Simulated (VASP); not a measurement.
# YS (Fm-3m) in VASP: a series of runs

YS is run at these levels: PBEsol; tasks: single point, relaxation of cell and atoms.

Everything below comes from runs of VASP 6.6.1. Logs are shortened: lines on timing, memory, paths and dates and some standing lists are left out, and cuts for length are marked.

**1. The cell of the first run**

It takes space group Fm-3m (No. 225, cubic). Conventional cell: a = 5.459 Å, b = 5.459 Å, c = 5.459 Å, α = 90.00°, β = 90.00°, γ = 90.00°. Y (site symmetry m-3m) has 6 S at 2.73 Å within 3.6 Å. Within 3.6 Å of S (site symmetry m-3m) lie 6 Y at 2.73 Å.

**2. Single point, PBEsol**

INCAR reads:

```
SYSTEM = YS
ALGO = Normal ; EDIFF = 1E-6
ENCUT = 500 ; GGA = PS
GGA_COMPAT = .False. ; ISIF = 2
ISMEAR = 1 ; LASPH = .True.
LCHARG = .True. ; LELF = .True.
LREAL = .False. ; LVHAR = .True.
LWAVE = .False. ; NBANDS = 16
NELM = 120 ; PREC = Accurate
SIGMA = 0.2
```

KPOINTS reads:

```
k-points
0
Gamma
  14 14 14
  0 0 0
```

POSCAR reads:

```
YS
1.0
    0.0000000000      2.7296926878      2.7296926878
    2.7296926878      0.0000000000      2.7296926878
    2.7296926878      2.7296926878      0.0000000000
Y S
1 1
Direct
    0.5000000000      0.5000000000      0.5000000000
    0.0000000000      0.0000000000      0.0000000000
```

Potentials or basis: VASP PAW PBE potentials, release 64 (Y_sv, S).

Run with:

```console
$ cat potpaw_PBE.64/Y_sv/POTCAR potpaw_PBE.64/S/POTCAR > POTCAR
$ mpirun -np 1 vasp_std > vasp.out
```

OUTCAR:

```text
SYSTEM = YS
   EDIFF = 1E-6
   ENCUT = 500
   GGA = PS
   ISIF = 2
   ISMEAR = 1
   LASPH = .True.
   LREAL = .False.
   NELM = 120
   PREC = Accurate

 ion  position               nearest neighbor table
   1  0.500  0.500  0.500-   2 2.73   2 2.73   2 2.73   2 2.73   2 2.73   2 2.73
   2  0.000  0.000  0.000-   1 2.73   1 2.73   1 2.73   1 2.73   1 2.73   1 2.73

  LATTYP: Found a face centered cubic cell.
 ALAT       =     5.4593853756

  Lattice vectors:

 A1 = (   0.0000000000,   2.7296926878,   2.7296926878)
 A2 = (   2.7296926878,   0.0000000000,   2.7296926878)
 A3 = (   2.7296926878,   2.7296926878,   0.0000000000)

Analysis of symmetry for initial positions (statically):
=====================================================================
 Subroutine PRICEL returns:
 Original cell was already a primitive cell.

 Routine SETGRP: Setting up the symmetry group for a
 face centered cubic supercell.

 Subroutine GETGRP returns: Found 48 space group operations
 (whereof 48 operations were pure point group operations)
 out of a pool of 48 trial point group operations.

The static configuration has the point symmetry O_h .

Analysis of symmetry for dynamics (positions and initial velocities):
=====================================================================
 Subroutine PRICEL returns:
 Original cell was already a primitive cell.

 Routine SETGRP: Setting up the symmetry group for a
 face centered cubic supercell.

 Subroutine GETGRP returns: Found 48 space group operations
 (whereof 48 operations were pure point group operations)
 out of a pool of 48 trial point group operations.

The dynamic configuration has the point symmetry O_h .

 Subroutine INISYM returns: Found 48 space group operations
 (whereof 48 operations are pure point group operations),
 and found     1 'primitive' translations

----------------------------------------------------------------------------------------

                                     Primitive cell

  volume of cell :      40.6791

  direct lattice vectors                    reciprocal lattice vectors
     0.000000000  2.729692688  2.729692688    -0.183170802  0.183170802  0.183170802
     2.729692688  0.000000000  2.729692688     0.183170802 -0.183170802  0.183170802
     2.729692688  2.729692688  0.000000000     0.183170802  0.183170802 -0.183170802

  length of vectors
     3.860368420  3.860368420  3.860368420     0.317261136  0.317261136  0.317261136

  position of ions in fractional coordinates (direct lattice)
[... 79 lines left out ...]
   EDIFF  = 0.1E-05   stopping-criterion for ELM
   LREAL  =      F    real-space projection
   EDIFFG = 0.1E-04   stopping-criterion for IOM
   NSW    =      0    number of steps for IOM
   IBRION =     -1    ionic relax: 0-MD 1-quasi-New 2-CG
   NFREE  =      0    steps in history (QN), initial steepest desc. (CG)
   ISIF   =      2    stress and relaxation
   ISYM   =      2    0-nonsym 1-usesym 2-fastsym
   POTIM  = 0.5000    time-step for ionic-motion
   TEBEG  =    0.0;   TEEND  =   0.0 temperature during run
   PSTRESS=    0.0 pullay stress
   NELECT =      17.0000    total number of electrons
   NUPDOWN=      -1.0000    fix difference up-down
   EMIN   =  10.00;   EMAX   =-10.00  energy-range for DOS
   EFERMI =   0.00;   METHOD = LEGACY
   ISMEAR =     1;   SIGMA  =   0.20  broadening in eV -4-tet -1-fermi 0-gaus
   EFERMI_NEDOS =   21; number of points for ismear=-14 and -15
   IALGO  =     38    algorithm
   IMIX   =      4    mixing-type and parameters
     AMIX     =   0.40;   BMIX     =  1.00
     AMIX_MAG =   1.60;   BMIX_MAG =  1.00
  volume/ion in A,a.u.               =      20.34       137.26
  Fermi-wavevector in a.u.,A,eV,Ry     =   1.223960  2.312950 20.382605  1.498079
  Thomas-Fermi vector in A             =   2.359052
   LORBIT       =      0    0 simple, 1 ext, 2 COOP (PROOUT), +10 PAW based schemes
   GGA     = PS    functional components
   LHFCALC =     F    Hartree Fock is set to
   AEXX    =    0.0000 exact exchange contribution
   IVDW    =     0    specifies the selected vdW correction
   LEPSILON=     F    determine dielectric tensor
   LRPA    =     F    only Hartree local field effects (RPA)
 non-spin polarized calculation
 Methfessel and Paxton  Order N= 1 SIGMA  =   0.20
  energy-cutoff  :      500.00
  volume of cell :       40.68
 maximum number of plane-waves:      1056
   NGX = 15   NGY = 15   NGZ = 15

 number of electron      16.9999998 magnetization

 Free energy of the ion-electron system (eV)
  ---------------------------------------------------
  ext. energy  EPLUGINS =         0.00000000
  ---------------------------------------------------
  free energy    TOTEN  =       -15.47314176 eV

  energy without entropy =      -15.47196272  energy(sigma->0) =      -15.47274875

 E-fermi :   6.8529     XC(G=0): -10.7550

 val. band max:        6.8494109407   @ k =   0.1429   0.0000   0.0000
 cond. band min:       6.8602957462   @ k =   0.3571   0.1429   0.0714
 fundamental gap:      0.0108848055
 Fermi energy:         6.8529158449

 k-point     1 :       0.0000    0.0000    0.0000
  band No.  band energies     occupation
      1     -36.3489      2.00000
      2     -16.3085      2.00000
      3     -16.3085      2.00000
      4     -16.3085      2.00000
      5      -8.2898      2.00000
      6       3.4696      2.00000
[... 433 lines left out ...]
      3     -16.3566      2.00000
      4     -16.3489      2.00000
      5      -7.6285      2.00000
      6       1.0112      2.00000
[... 8 lines left out ...]
     15      15.2701      0.00000
     16      16.0419      0.00000

 [... further k-points ...]

------------------------ aborting loop because EDIFF is reached ----------------------------------------

  FORCE on cell =-STRESS in cart. coord.  units (eV):
  Direction    XX          YY          ZZ          XY          YZ          ZX
  --------------------------------------------------------------------------------------
  -------------------------------------------------------------------------------------
  Total       -0.0064883     -0.0064883     -0.0064883     -0.0000000     -0.0000000      0.0000000
  in kB       -0.2555460     -0.2555460     -0.2555460     -0.0000000     -0.0000000      0.0000000
  external PRESSURE =      -0.2555460 kB  Pullay stress =       0.0000000 kB

 VOLUME and BASIS-vectors are now :
 -----------------------------------------------------------------------------
  energy-cutoff  :      500.00
  volume of cell :       40.68
      direct lattice vectors                 reciprocal lattice vectors
     0.000000000  2.729692688  2.729692688    -0.183170802  0.183170802  0.183170802
     2.729692688  0.000000000  2.729692688     0.183170802 -0.183170802  0.183170802
     2.729692688  2.729692688  0.000000000     0.183170802  0.183170802 -0.183170802

 POSITION                                       TOTAL-FORCE (eV/Angst)
 -----------------------------------------------------------------------------------
      2.72969      2.72969      2.72969         0.000000     -0.000000      0.000000
      0.00000      0.00000      0.00000        -0.000000      0.000000     -0.000000
 -----------------------------------------------------------------------------------
    total drift:                                0.000000      0.000000      0.000000

  FREE ENERGIE OF THE ION-ELECTRON SYSTEM (eV)
  ---------------------------------------------------
  free  energy   TOTEN  =       -15.4731417615 eV

  energy  without entropy=      -15.4719627200  energy(sigma->0) =      -15.47274875
```

OSZICAR:

```text
N       E                     dE             d eps       ncg     rms          rms(c)
DAV:   1     0.567622139002E+02    0.56762E+02   -0.75714E+03  3328   0.928E+02
DAV:   2    -0.122688526165E+02   -0.69031E+02   -0.65054E+02  4504   0.210E+02
DAV:   3    -0.161293072511E+02   -0.38605E+01   -0.38335E+01  5176   0.370E+01
DAV:   4    -0.162203677202E+02   -0.91060E-01   -0.91031E-01  4120   0.528E+00
DAV:   5    -0.162224555997E+02   -0.20879E-02   -0.20878E-02  4712   0.640E-01    0.277E+01
DAV:   6    -0.155376807048E+02    0.68477E+00   -0.91164E-01  3992   0.617E+00    0.201E+01
DAV:   7    -0.154866232032E+02    0.51058E-01   -0.41765E-01  4992   0.413E+00    0.598E+00
DAV:   8    -0.154739824834E+02    0.12641E-01   -0.87450E-02  4024   0.188E+00    0.511E-01
DAV:   9    -0.154732250753E+02    0.75741E-03   -0.63590E-03  3880   0.536E-01    0.208E-01
DAV:  10    -0.154731445969E+02    0.80478E-04   -0.31309E-04  4288   0.148E-01    0.140E-01
DAV:  11    -0.154731480157E+02   -0.34188E-05   -0.13024E-04  4280   0.796E-02    0.103E-01
DAV:  12    -0.154731416880E+02    0.63277E-05   -0.25423E-05  4056   0.378E-02    0.298E-02
DAV:  13    -0.154731417615E+02   -0.73453E-07   -0.13636E-06  2840   0.914E-03
   1 F= -.15473142E+02 E0= -.15472749E+02  d E =-.117904E-02
```

It took 1.9 min on 1 thread of Intel Xeon 8481C, shared host; peak memory 0.22 GiB.

Results:

```
Free energy            : -15.4731 eV
Pressure               : 0.0 GPa
Band gap on the k mesh : zero (an odd number of electrons rules out a gap without spin polarisation)
```

Caveat: the PAW data sets were made with another functional, which shifts forces and pressure a little; an odd number of electrons without spin polarisation forces a metal; a magnetic or distorted state may lie lower.

**3. Relaxation of cell and atoms, PBEsol**

This run uses another cell than the first one, of 20.65 Å³/atom.

INCAR reads:

```
SYSTEM = YS
ALGO     = Normal         ! electronic algorithm
EDIFF    = 1E-7           ! SCF threshold, eV
EDIFFG   = -0.002         ! ionic threshold
ENCUT    = 500            ! plane-wave cutoff, eV
GGA      = PS             ! functional
GGA_COMPAT= .False.      
IBRION   = 2              ! ionic algorithm
ISIF     = 3              ! what is computed and relaxed
ISMEAR   = 1              ! smearing method
LASPH    = .True.         ! aspherical terms in the spheres
LCHARG   = .False.        ! write CHGCAR
LREAL    = .False.        ! projectors in reciprocal space
LWAVE    = .False.        ! write WAVECAR
NELM     = 120            ! most SCF steps
NELMIN   = 4            
NSW      = 100            ! ionic steps
PREC     = Accurate       ! precision mode
SIGMA    = 0.2            ! smearing width, eV
```

KPOINTS is that of step 2.

POSCAR reads:

```
YS
1.0
    0.0000000000      2.7436500000      2.7436500000
    2.7436500000      0.0000000000      2.7436500000
    2.7436500000      2.7436500000      0.0000000000
Y S
1 1
Direct
    0.5000000000      0.5000000000      0.5000000000
    0.0000000000      0.0000000000      0.0000000000
```

Potentials or basis: VASP PAW PBE potentials, release 64 (Y_sv, S).

Run with:

```console
$ cat potpaw_PBE.64/Y_sv/POTCAR potpaw_PBE.64/S/POTCAR > POTCAR
$ mpirun -np 1 vasp_std > vasp.out
```

It took 3.5 min on 1 thread of Intel Xeon 8481C, shared host; peak memory 0.22 GiB.

The run converged. Its results:

| Quantity | Value |
| --- | --- |
| Free energy | -15.4733 eV |
| Relaxed volume | 20.33 Å³/atom |
| Relaxed cell | a = 3.860 Å, b = 3.860 Å, c = 3.860 Å, α = 60.00°, β = 60.00°, γ = 60.00° |
| Space group after relaxing (to 0.1 Å) | Fm-3m (No. 225) |
| Energy gained by relaxing | 1.6 meV/atom |
| Ionic steps | 3 |
| Pressure after relaxing | 0.0 GPa |
| Band gap on the k mesh | zero (an odd number of electrons rules out a gap without spin polarisation) |

The path:
```tsv
step	energy change (eV)	largest force (eV/Å)	pressure (GPa)	volume (Å³)
1	0.0000	0.0000	-1.56	41.31
2	-0.0007	0.0000	1.45	40.11
3	-0.0032	0.0000	0.00	40.67
```

Final structure:
```xyz
2
Lattice="0.0000 2.7294 2.7294 2.7294 0.0000 2.7294 2.7294 2.7294 0.0000" Properties=species:S:1:pos:R:3 pbc="T T T"
Y     2.7294    2.7294    2.7294
S     0.0000    0.0000    0.0000
```

Levels at points of the mesh, in eV from the Fermi level:
```
           k point  band 7  band 8  band 9  band 10  band 11  band 12
(0.00, 0.00, 0.00)   -3.38   -3.38   -0.21    -0.21    -0.21     0.66
(0.50, 0.00, 0.00)   -5.29   -5.29    2.04     2.77     2.86     2.86
(0.50, 0.50, 0.00)   -4.09   -4.09   -2.42     1.94     3.28     3.92
```

Caveat: the PAW data sets were made with another functional, which shifts forces and pressure a little; an odd number of electrons without spin polarisation forces a metal; a magnetic or distorted state may lie lower.
